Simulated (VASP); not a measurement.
# Gap, carriers and strain in GaP, part 2 of 3

Wanted: where the band edges of GaP lie, how heavy the carriers are and how strain moves the gap. The start is a cell from a database of measured crystal structures.

VASP 6.6.1, plane waves and PAW; the level of theory is named at each step.

So far, least gap on mesh and path (eV): step 3 (bands on a dense mesh, LDA) 1.44; step 5 (bands with spin-orbit coupling, LDA, spin-orbit coupling) 1.41.

## Step 8: Bands on the mesh of the strain series

The unstrained gap is taken on the mesh of the strained cells, so that mesh errors cancel.

Contents of INCAR:

```
SYSTEM = GaP
PREC = Accurate
ENCUT = 400
EDIFF = 1E-06
NELM = 100
ISMEAR = 0
SIGMA = 0.02
LREAL = .FALSE.
ALGO = Normal
GGA = CA
NBANDS = 21
LORBIT = 11
LWAVE = .FALSE.
LCHARG = .FALSE.
KPAR = 4
ISIF = 2
```

Contents of POSCAR:

```
GaP
1.0
    0.0000000000      2.7252500000      2.7252500000
    2.7252500000      0.0000000000      2.7252500000
    2.7252500000      2.7252500000      0.0000000000
Ga P
1 1
Direct
    0.0000000000      0.0000000000      0.0000000000
    0.7500000000      0.7500000000      0.7500000000
```

Contents of KPOINTS:

```
Automatic mesh
0
Gamma
8 8 8
0 0 0
```

Contents of KPOINTS_OPT:

```
Line mode
16
Line-mode
Reciprocal
  0.00000000   0.00000000   0.00000000 GAMMA
  0.50000000   0.00000000   0.50000000 X

  0.50000000   0.00000000   0.50000000 X
  0.50000000   0.25000000   0.75000000 W

  0.50000000   0.25000000   0.75000000 W
  0.37500000   0.37500000   0.75000000 K

  0.37500000   0.37500000   0.75000000 K
  0.00000000   0.00000000   0.00000000 GAMMA

  0.00000000   0.00000000   0.00000000 GAMMA
  0.50000000   0.50000000   0.50000000 L

  0.50000000   0.50000000   0.50000000 L
  0.62500000   0.25000000   0.62500000 U

  0.62500000   0.25000000   0.62500000 U
  0.50000000   0.25000000   0.75000000 W

  0.50000000   0.25000000   0.75000000 W
  0.50000000   0.50000000   0.50000000 L

  0.50000000   0.50000000   0.50000000 L
  0.37500000   0.37500000   0.75000000 K

  0.62500000   0.25000000   0.62500000 U
  0.50000000   0.00000000   0.50000000 X
```

The projector-augmented-wave data sets are Ga_d and P (LDA family, release 64).

Run with:

```
$ mpirun -np 4 vasp_std
```

The job ended after 18 s (4 MPI ranks of Intel Xeon Platinum 8488C (Sapphire Rapids), shared host; peak memory 0.6 GiB).

Numbers from this step:

```
SCF cycles                        : 12
bands                             : 21
irreducible k-points              : 29
free energy (TOTEN)               : -10.44 eV
Fermi energy                      : 4.649 eV
pressure                          : -2.866 GPa
least gap on mesh and path        : 1.440 eV
least direct gap on mesh and path : 1.637 eV
conduction bottom at k            : 0.4333, 0, 0.4333
```

The electronic bands at the labelled points (eV, zero at the valence-band top; v1 is the highest filled band, c1 the lowest empty one):

| point | v3 | v2 | v1 | c1 | c2 | c3 | c4 |
| --- | --- | --- | --- | --- | --- | --- | --- |
| Γ | 0.00 | 0.00 | 0.00 | 1.64 | 3.79 | 3.79 | 3.79 |
| 0.47 of the way | -3.45 | -1.57 | -1.57 | 2.16 | 3.69 | 6.38 | 6.38 |
| X | -6.84 | -2.71 | -2.71 | 1.50 | 1.68 | 10.45 | 10.45 |
| 0.47 of the way | -6.75 | -3.16 | -3.09 | 2.50 | 2.69 | 8.57 | 8.67 |
| W | -6.63 | -3.62 | -3.47 | 4.59 | 4.78 | 5.97 | 6.02 |
| 0.47 of the way | -6.62 | -3.87 | -2.90 | 3.16 | 4.76 | 6.77 | 7.13 |
| K | -6.63 | -3.99 | -2.28 | 2.04 | 4.69 | 8.13 | 8.15 |
| 0.47 of the way | -4.56 | -2.70 | -0.77 | 3.18 | 5.02 | 5.07 | 5.74 |
| Γ | 0.00 | 0.00 | 0.00 | 1.64 | 3.79 | 3.79 | 3.79 |
| 0.47 of the way | -3.64 | -0.61 | -0.61 | 2.06 | 4.61 | 4.61 | 5.92 |
| L | -6.71 | -1.13 | -1.13 | 1.51 | 4.63 | 4.63 | 8.05 |
| 0.47 of the way | -6.55 | -2.86 | -1.58 | 2.65 | 4.66 | 5.73 | 7.80 |
| U | -6.63 | -3.99 | -2.28 | 2.04 | 4.69 | 8.13 | 8.15 |
| 0.47 of the way | -6.62 | -3.89 | -2.78 | 2.93 | 4.75 | 6.96 | 7.32 |
| W | -6.63 | -3.62 | -3.47 | 4.59 | 4.78 | 5.97 | 6.02 |
| 0.53 of the way | -6.51 | -3.10 | -1.86 | 3.23 | 4.16 | 6.23 | 7.82 |
| L | -6.71 | -1.13 | -1.13 | 1.51 | 4.63 | 4.63 | 8.05 |
| 0.53 of the way | -6.51 | -3.15 | -1.68 | 2.63 | 4.91 | 6.03 | 7.54 |
| K | -6.63 | -3.99 | -2.28 | 2.04 | 4.69 | 8.13 | 8.15 |
| jump to U | -6.63 | -3.99 | -2.28 | 2.04 | 4.69 | 8.13 | 8.15 |
| 0.47 of the way | -6.78 | -3.34 | -2.58 | 1.71 | 2.74 | 9.29 | 9.48 |
| X | -6.84 | -2.71 | -2.71 | 1.50 | 1.68 | 10.45 | 10.45 |

Of the projections kept (Ga, P), the largest for each band there; the rest of the weight can lie on other orbitals:

| point | v3 | v2 | v1 | c1 | c2 | c3 | c4 |
| --- | --- | --- | --- | --- | --- | --- | --- |
| Γ | P 0.72 | P 0.72 | P 0.72 | Ga 0.50 | Ga 0.92 | Ga 0.92 | Ga 0.92 |
| X | Ga 0.76 | P 0.59 | P 0.59 | Ga 0.72 | Ga 0.74 | Ga 0.63 | Ga 0.63 |
| W | Ga 0.78 | P 0.60 | P 0.52 | P 0.66 | P 0.52 | Ga 0.77 | Ga 0.96 |
| K | Ga 0.75 | P 0.56 | P 0.59 | Ga 0.72 | Ga 0.50 | Ga 0.56 | Ga 0.64 |
| Γ | P 0.72 | P 0.72 | P 0.72 | Ga 0.50 | Ga 0.92 | Ga 0.92 | Ga 0.92 |
| L | Ga 0.63 | P 0.63 | P 0.63 | Ga 0.65 | Ga 0.83 | Ga 0.83 | P 0.60 |

The path shows an indirect gap of 1.44 eV (valence top at Γ, conduction bottom between Γ and X). The least direct gap is 1.64 eV.

## Step 9: Strained cell, atoms relaxed, strain hydrostatic -0.5 %

Strain can move atoms inside the cell where symmetry leaves them free, so a relaxation comes before the gap is read.

Changes to INCAR since step 8:

```diff
@@ -10,3 +10,3 @@
 GGA = CA
-NBANDS = 21
+NBANDS = 15
 LORBIT = 11
@@ -15,2 +15,5 @@
 KPAR = 4
+IBRION = 2
+NSW = 30
 ISIF = 2
+EDIFFG = -0.003
```

Contents of POSCAR:

```
GaP
1.0
    0.0000000000      2.7116237500      2.7116237500
    2.7116237500      0.0000000000      2.7116237500
    2.7116237500      2.7116237500      0.0000000000
Ga P
1 1
Direct
    0.0000000000      0.0000000000      0.0000000000
    0.7500000000      0.7500000000      0.7500000000
```

KPOINTS is that of step 8.

Run with:

```
$ mpirun -np 4 vasp_std
```

The job ended after 5.4 s (4 MPI ranks; peak memory 0.51 GiB).

The forces vanish from the start, and no atom moves.

Numbers from this step:

```
bands                          : 15
free energy (TOTEN)            : -10.45 eV
Fermi energy                   : 4.787 eV
pressure                       : -1.657 GPa
conduction bottom at k         : 0.5, 0.5, 0
gap on the k-mesh              : 1.466 eV
least direct gap on the k-mesh : 1.761 eV
```

## Step 10: Bands of the strained cell, strain hydrostatic -0.5 %

The gap is read at the strained, relaxed geometry.

Changes to INCAR since step 9:

```diff
@@ -10,3 +10,3 @@
 GGA = CA
-NBANDS = 15
+NBANDS = 21
 LORBIT = 11
@@ -15,5 +15,2 @@
 KPAR = 4
-IBRION = 2
-NSW = 30
 ISIF = 2
-EDIFFG = -0.003
```

POSCAR is that of step 9.

KPOINTS is that of step 9.

KPOINTS_OPT is that of step 8.

Run with:

```
$ mpirun -np 4 vasp_std
```

Run time: 15 s. Hardware: 4 MPI ranks; peak memory 0.62 GiB.

Numbers from this step:

```
bands                             : 21
Fermi energy                      : 4.847 eV
pressure                          : -1.653 GPa
least gap on mesh and path        : 1.415 eV
least direct gap on mesh and path : 1.761 eV
conduction bottom at k            : 0.4333, 0, 0.4333
```

The electronic bands at the labelled points (eV, zero at the valence-band top; v1 is the highest filled band, c1 the lowest empty one):

| point | v3 | v2 | v1 | c1 | c2 | c3 | c4 |
| --- | --- | --- | --- | --- | --- | --- | --- |
| Γ | 0.00 | 0.00 | 0.00 | 1.76 | 3.79 | 3.79 | 3.79 |
| 0.53 of the way | -4.02 | -1.86 | -1.86 | 1.92 | 3.46 | 6.99 | 6.99 |
| X | -6.91 | -2.76 | -2.76 | 1.47 | 1.67 | 10.57 | 10.57 |
| 0.47 of the way | -6.82 | -3.22 | -3.16 | 2.49 | 2.69 | 8.64 | 8.74 |
| W | -6.70 | -3.69 | -3.55 | 4.60 | 4.84 | 6.01 | 6.01 |
| 0.47 of the way | -6.69 | -3.94 | -2.96 | 3.16 | 4.79 | 6.81 | 7.17 |
| K | -6.70 | -4.07 | -2.32 | 2.03 | 4.72 | 8.19 | 8.21 |
| 0.53 of the way | -4.04 | -2.32 | -0.59 | 3.20 | 4.73 | 4.78 | 5.77 |
| Γ | 0.00 | 0.00 | 0.00 | 1.76 | 3.79 | 3.79 | 3.79 |
| 0.53 of the way | -4.25 | -0.74 | -0.74 | 2.00 | 4.70 | 4.70 | 6.53 |
| L | -6.80 | -1.15 | -1.15 | 1.56 | 4.63 | 4.63 | 8.08 |
| 0.47 of the way | -6.62 | -2.91 | -1.61 | 2.68 | 4.68 | 5.75 | 7.86 |
| U | -6.70 | -4.07 | -2.32 | 2.03 | 4.72 | 8.19 | 8.21 |
| 0.47 of the way | -6.69 | -3.97 | -2.84 | 2.93 | 4.78 | 7.00 | 7.37 |
| W | -6.70 | -3.69 | -3.55 | 4.60 | 4.84 | 6.01 | 6.01 |
| 0.47 of the way | -6.55 | -3.43 | -2.11 | 3.49 | 4.19 | 6.50 | 7.88 |
| L | -6.80 | -1.15 | -1.15 | 1.56 | 4.63 | 4.63 | 8.08 |
| 0.47 of the way | -6.62 | -2.91 | -1.61 | 2.68 | 4.68 | 5.75 | 7.86 |
| K | -6.70 | -4.07 | -2.32 | 2.03 | 4.72 | 8.19 | 8.21 |
| jump to U | -6.70 | -4.07 | -2.32 | 2.03 | 4.72 | 8.19 | 8.21 |
| 0.53 of the way | -6.86 | -3.29 | -2.66 | 1.66 | 2.50 | 9.57 | 9.75 |
| X | -6.91 | -2.76 | -2.76 | 1.47 | 1.67 | 10.57 | 10.57 |

Of the projections kept (Ga, P), the largest for each band there; the rest of the weight can lie on other orbitals:

| point | v3 | v2 | v1 | c1 | c2 | c3 | c4 |
| --- | --- | --- | --- | --- | --- | --- | --- |
| Γ | P 0.71 | P 0.71 | P 0.71 | P 0.51 | Ga 0.92 | Ga 0.92 | Ga 0.92 |
| X | Ga 0.76 | P 0.58 | P 0.58 | Ga 0.72 | Ga 0.75 | Ga 0.64 | Ga 0.64 |
| W | Ga 0.78 | P 0.60 | P 0.52 | P 0.66 | P 0.52 | Ga 0.96 | Ga 0.77 |
| K | Ga 0.75 | P 0.55 | P 0.59 | Ga 0.72 | Ga 0.50 | Ga 0.56 | Ga 0.64 |
| Γ | P 0.71 | P 0.71 | P 0.71 | P 0.51 | Ga 0.92 | Ga 0.92 | Ga 0.92 |
| L | Ga 0.63 | P 0.63 | P 0.63 | Ga 0.65 | Ga 0.84 | Ga 0.84 | P 0.59 |

The path shows an indirect gap of 1.41 eV (valence top at Γ, conduction bottom between Γ and X). The least direct gap is 1.76 eV.

## Step 11: Strained cell, atoms relaxed, strain hydrostatic 0.5 %

Changes to INCAR since step 10:

```diff
@@ -10,3 +10,3 @@
 GGA = CA
-NBANDS = 21
+NBANDS = 15
 LORBIT = 11
@@ -15,2 +15,5 @@
 KPAR = 4
+IBRION = 2
+NSW = 30
 ISIF = 2
+EDIFFG = -0.003
```

Contents of POSCAR:

```
GaP
1.0
    0.0000000000      2.7388762500      2.7388762500
    2.7388762500      0.0000000000      2.7388762500
    2.7388762500      2.7388762500      0.0000000000
Ga P
1 1
Direct
    0.0000000000      0.0000000000      0.0000000000
    0.7500000000      0.7500000000      0.7500000000
```

KPOINTS is that of step 10.

Run with:

```
$ mpirun -np 4 vasp_std
```

Wall time 6 s (4 MPI ranks); peak memory 0.53 GiB; 14 s of CPU time.

The forces vanish from the start, and no atom moves.

## Step 12: Bands of the strained cell, strain hydrostatic 0.5 %

Changes to INCAR since step 11:

```diff
@@ -10,3 +10,3 @@
 GGA = CA
-NBANDS = 15
+NBANDS = 21
 LORBIT = 11
@@ -15,5 +15,2 @@
 KPAR = 4
-IBRION = 2
-NSW = 30
 ISIF = 2
-EDIFFG = -0.003
```

POSCAR is that of step 11.

KPOINTS is that of step 11.

KPOINTS_OPT is that of step 10.

Run with:

```
$ mpirun -np 4 vasp_std
```

Wall time 17 s (4 MPI ranks); peak memory 0.61 GiB; 57 s of CPU time.

The electronic bands at the labelled points (eV, zero at the valence-band top; v1 is the highest filled band, c1 the lowest empty one):

| point | v3 | v2 | v1 | c1 | c2 | c3 | c4 |
| --- | --- | --- | --- | --- | --- | --- | --- |
| Γ | 0.00 | 0.00 | 0.00 | 1.51 | 3.79 | 3.79 | 3.79 |
| 0.53 of the way | -4.00 | -1.79 | -1.79 | 1.95 | 3.42 | 6.89 | 6.89 |
| X | -6.77 | -2.66 | -2.66 | 1.53 | 1.70 | 10.34 | 10.34 |
| 0.53 of the way | -6.67 | -3.19 | -3.11 | 2.78 | 2.95 | 8.13 | 8.20 |
| W | -6.57 | -3.55 | -3.40 | 4.59 | 4.71 | 5.92 | 6.02 |
| 0.53 of the way | -6.56 | -3.82 | -2.73 | 2.93 | 4.71 | 6.91 | 7.28 |
| K | -6.56 | -3.91 | -2.23 | 2.06 | 4.66 | 8.07 | 8.10 |
| 0.47 of the way | -4.53 | -2.65 | -0.76 | 3.13 | 5.00 | 5.05 | 5.70 |
| Γ | 0.00 | 0.00 | 0.00 | 1.51 | 3.79 | 3.79 | 3.79 |
| 0.47 of the way | -3.61 | -0.60 | -0.60 | 2.01 | 4.60 | 4.60 | 5.85 |
| L | -6.63 | -1.11 | -1.11 | 1.47 | 4.63 | 4.63 | 8.02 |
| 0.47 of the way | -6.47 | -2.82 | -1.55 | 2.63 | 4.64 | 5.72 | 7.74 |
| U | -6.56 | -3.91 | -2.23 | 2.06 | 4.66 | 8.07 | 8.10 |
| 0.53 of the way | -6.56 | -3.79 | -2.84 | 3.16 | 4.73 | 6.73 | 7.08 |
| W | -6.57 | -3.55 | -3.40 | 4.59 | 4.71 | 5.92 | 6.02 |
| 0.47 of the way | -6.41 | -3.32 | -2.02 | 3.40 | 4.20 | 6.40 | 7.80 |
| L | -6.63 | -1.11 | -1.11 | 1.47 | 4.63 | 4.63 | 8.02 |
| 0.47 of the way | -6.47 | -2.82 | -1.55 | 2.63 | 4.64 | 5.72 | 7.74 |
| K | -6.56 | -3.91 | -2.23 | 2.06 | 4.66 | 8.07 | 8.10 |
| jump to U | -6.56 | -3.91 | -2.23 | 2.06 | 4.66 | 8.07 | 8.10 |
| 0.47 of the way | -6.71 | -3.27 | -2.53 | 1.73 | 2.74 | 9.20 | 9.40 |
| X | -6.77 | -2.66 | -2.66 | 1.53 | 1.70 | 10.34 | 10.34 |

Of the projections kept (Ga, P), the largest for each band there; the rest of the weight can lie on other orbitals:

| point | v3 | v2 | v1 | c1 | c2 | c3 | c4 |
| --- | --- | --- | --- | --- | --- | --- | --- |
| Γ | P 0.72 | P 0.72 | P 0.72 | Ga 0.51 | Ga 0.92 | Ga 0.92 | Ga 0.92 |
| X | Ga 0.76 | P 0.59 | P 0.59 | Ga 0.72 | Ga 0.73 | Ga 0.63 | Ga 0.63 |
| W | Ga 0.78 | P 0.60 | P 0.53 | P 0.66 | P 0.53 | Ga 0.77 | Ga 0.97 |
| K | Ga 0.76 | P 0.56 | P 0.60 | Ga 0.72 | P 0.51 | Ga 0.57 | Ga 0.64 |
| Γ | P 0.72 | P 0.72 | P 0.72 | Ga 0.51 | Ga 0.92 | Ga 0.92 | Ga 0.92 |
| L | Ga 0.63 | P 0.64 | P 0.64 | Ga 0.65 | Ga 0.83 | Ga 0.83 | P 0.61 |

The path shows an indirect gap of 1.46 eV (valence top at Γ, conduction bottom between Γ and X). The least direct gap is 1.51 eV.

## Step 13: Strained cell, atoms relaxed, strain along x -0.5 %

Changes to INCAR since step 12:

```diff
@@ -10,3 +10,3 @@
 GGA = CA
-NBANDS = 21
+NBANDS = 15
 LORBIT = 11
@@ -15,2 +15,5 @@
 KPAR = 4
+IBRION = 2
+NSW = 30
 ISIF = 2
+EDIFFG = -0.003
```

Contents of POSCAR:

```
GaP
1.0
    0.0000000000      2.7252500000      2.7252500000
    2.7116237500      0.0000000000      2.7252500000
    2.7116237500      2.7252500000      0.0000000000
Ga P
1 1
Direct
    0.0000000000      0.0000000000      0.0000000000
    0.7500000000      0.7500000000      0.7500000000
```

KPOINTS is that of step 12.

Run with:

```
$ mpirun -np 4 vasp_std
```

Run time: 7.6 s. Hardware: 4 MPI ranks; peak memory 0.55 GiB.

The run keeps the 8 symmetry operations of its start, so it cannot find a distortion of lower symmetry.

The forces vanish from the start, and no atom moves.

## Step 14: Bands of the strained cell, strain along x -0.5 %

Changes to INCAR since step 13:

```diff
@@ -10,3 +10,3 @@
 GGA = CA
-NBANDS = 15
+NBANDS = 21
 LORBIT = 11
@@ -15,5 +15,2 @@
 KPAR = 4
-IBRION = 2
-NSW = 30
 ISIF = 2
-EDIFFG = -0.003
```

POSCAR is that of step 13.

KPOINTS is that of step 13.

Contents of KPOINTS_OPT:

```
Line mode
16
Line-mode
Reciprocal
  0.00000000   0.00000000   0.00000000 GAMMA
  0.50000000   0.00000000   0.50000000 X

  0.50000000   0.00000000   0.50000000 X
  0.75251888   0.25251888   0.50000000 Y

  0.75251888   0.25251888   0.50000000 Y
  0.75251888   0.37625944   0.37625944 S

  0.75251888   0.37625944   0.37625944 S
  0.00000000   0.00000000   0.00000000 GAMMA

  0.00000000   0.00000000   0.00000000 GAMMA
  0.00000000  -0.50000000  -0.50000000 Z

  0.00000000  -0.50000000  -0.50000000 Z
  0.24748112  -0.37625944  -0.37625944 S1

  0.24748112  -0.37625944  -0.37625944 S1
  0.50000000   0.00000000   0.00000000 N

  0.50000000   0.00000000   0.00000000 N
  0.50000000  -0.25000000   0.25000000 P

  0.50000000  -0.25000000   0.25000000 P
  0.24748112  -0.50000000  -0.25251888 Y1

  0.24748112  -0.50000000  -0.25251888 Y1
  0.00000000  -0.50000000  -0.50000000 Z

  0.50000000   0.00000000   0.50000000 X
  0.50000000  -0.25000000   0.25000000 P
```

Run with:

```
$ mpirun -np 4 vasp_std
```

The job ended after 21 s (4 MPI ranks; peak memory 0.68 GiB).

Electronic bands along the path, in eV, zero at the valence-band top; v1 is the highest filled band, c1 the lowest empty one:

| point | v3 | v2 | v1 | c1 | c2 | c3 | c4 |
| --- | --- | --- | --- | --- | --- | --- | --- |
| Γ | -0.03 | -0.03 | 0.00 | 1.66 | 3.76 | 3.78 | 3.78 |
| 0.47 of the way | -3.47 | -1.60 | -1.59 | 2.15 | 3.69 | 6.34 | 6.41 |
| X | -6.89 | -2.73 | -2.73 | 1.48 | 1.68 | 10.47 | 10.47 |
| 0.47 of the way | -6.80 | -3.19 | -3.13 | 2.50 | 2.70 | 8.50 | 8.60 |
| Y | -6.67 | -3.66 | -3.52 | 4.56 | 4.76 | 5.95 | 5.98 |
| 0.53 of the way | -6.66 | -3.93 | -2.84 | 2.85 | 4.66 | 7.00 | 7.35 |
| S | -6.66 | -4.03 | -2.34 | 1.98 | 4.60 | 8.16 | 8.18 |
| 0.47 of the way | -4.59 | -2.73 | -0.82 | 3.16 | 5.05 | 5.06 | 5.73 |
| Γ | -0.03 | -0.03 | 0.00 | 1.66 | 3.76 | 3.78 | 3.78 |
| 0.47 of the way | -3.45 | -1.62 | -1.62 | 2.11 | 3.69 | 6.38 | 6.38 |
| Z | -6.86 | -2.77 | -2.77 | 1.44 | 1.63 | 10.47 | 10.47 |
| 0.47 of the way | -6.82 | -3.27 | -2.67 | 1.63 | 2.44 | 9.51 | 9.68 |
| S1 | -6.66 | -4.03 | -2.34 | 1.98 | 4.60 | 8.16 | 8.18 |
| 0.53 of the way | -6.59 | -2.88 | -1.63 | 2.62 | 4.67 | 5.71 | 7.76 |
| N | -6.76 | -1.18 | -1.13 | 1.51 | 4.59 | 4.63 | 8.04 |
| 0.47 of the way | -6.56 | -3.15 | -1.88 | 3.26 | 4.15 | 6.22 | 7.83 |
| P | -6.68 | -3.66 | -3.52 | 4.61 | 4.82 | 6.02 | 6.04 |
| 0.47 of the way | -6.67 | -4.04 | -2.31 | 2.06 | 4.72 | 8.06 | 8.16 |
| Y1 | -6.67 | -3.66 | -3.52 | 4.56 | 4.76 | 5.95 | 5.98 |
| 0.53 of the way | -6.78 | -3.21 | -3.14 | 2.43 | 2.62 | 8.60 | 8.70 |
| Z | -6.86 | -2.77 | -2.77 | 1.44 | 1.63 | 10.47 | 10.47 |
| jump to X | -6.89 | -2.73 | -2.73 | 1.48 | 1.68 | 10.47 | 10.47 |
| 0.53 of the way | -6.78 | -3.28 | -3.21 | 2.77 | 2.97 | 8.23 | 8.32 |
| P | -6.68 | -3.66 | -3.52 | 4.61 | 4.82 | 6.02 | 6.04 |

Of the projections kept (Ga, P), the largest for each band there; the rest of the weight can lie on other orbitals:

| point | v3 | v2 | v1 | c1 | c2 | c3 | c4 |
| --- | --- | --- | --- | --- | --- | --- | --- |
| Γ | P 0.71 | P 0.71 | P 0.72 | Ga 0.50 | Ga 0.92 | Ga 0.92 | Ga 0.92 |
| X | Ga 0.76 | P 0.59 | P 0.58 | Ga 0.72 | Ga 0.74 | Ga 0.63 | Ga 0.64 |
| Y | Ga 0.78 | P 0.60 | P 0.52 | P 0.66 | P 0.52 | Ga 0.77 | Ga 0.96 |
| S | Ga 0.75 | P 0.56 | P 0.59 | Ga 0.72 | Ga 0.51 | Ga 0.56 | Ga 0.64 |
| Γ | P 0.71 | P 0.71 | P 0.72 | Ga 0.50 | Ga 0.92 | Ga 0.92 | Ga 0.92 |
| Z | Ga 0.76 | P 0.58 | P 0.58 | Ga 0.72 | Ga 0.74 | Ga 0.63 | Ga 0.63 |

On this path the gap is indirect, 1.38 eV, with the valence top at Γ and the conduction bottom between Γ and Z. The least direct gap is 1.66 eV.

## Step 15: Strained cell, atoms relaxed, strain along x 0.5 %

Changes to INCAR since step 14:

```diff
@@ -10,3 +10,3 @@
 GGA = CA
-NBANDS = 21
+NBANDS = 15
 LORBIT = 11
@@ -15,2 +15,5 @@
 KPAR = 4
+IBRION = 2
+NSW = 30
 ISIF = 2
+EDIFFG = -0.003
```

Contents of POSCAR:

```
GaP
1.0
    0.0000000000      2.7252500000      2.7252500000
    2.7388762500      0.0000000000      2.7252500000
    2.7388762500      2.7252500000      0.0000000000
Ga P
1 1
Direct
    0.0000000000      0.0000000000      0.0000000000
    0.7500000000      0.7500000000      0.7500000000
```

KPOINTS is that of step 14.

Run with:

```
$ mpirun -np 4 vasp_std
```

It took 8.4 s on 4 MPI ranks; peak memory 0.55 GiB.

The forces vanish from the start, and no atom moves.

[end of part 2 of 3]

[Lines on the potential files, build, host, timing and source positions are cut from VASP's logs without a mark.]

[Logs are printed without paths, hosts, clocks, repeated set-up lines and the standing remarks that a program may print on its own settings, such as how far it seeks lower states.]

[Hosts, paths, dates, database ids (printed as entryN), source tags and the programs' standing remarks are cut or masked in the printed files.]

[In band tables of VASP the shares of atoms and orbitals are scaled to a sum of 1 inside the atoms' spheres.]
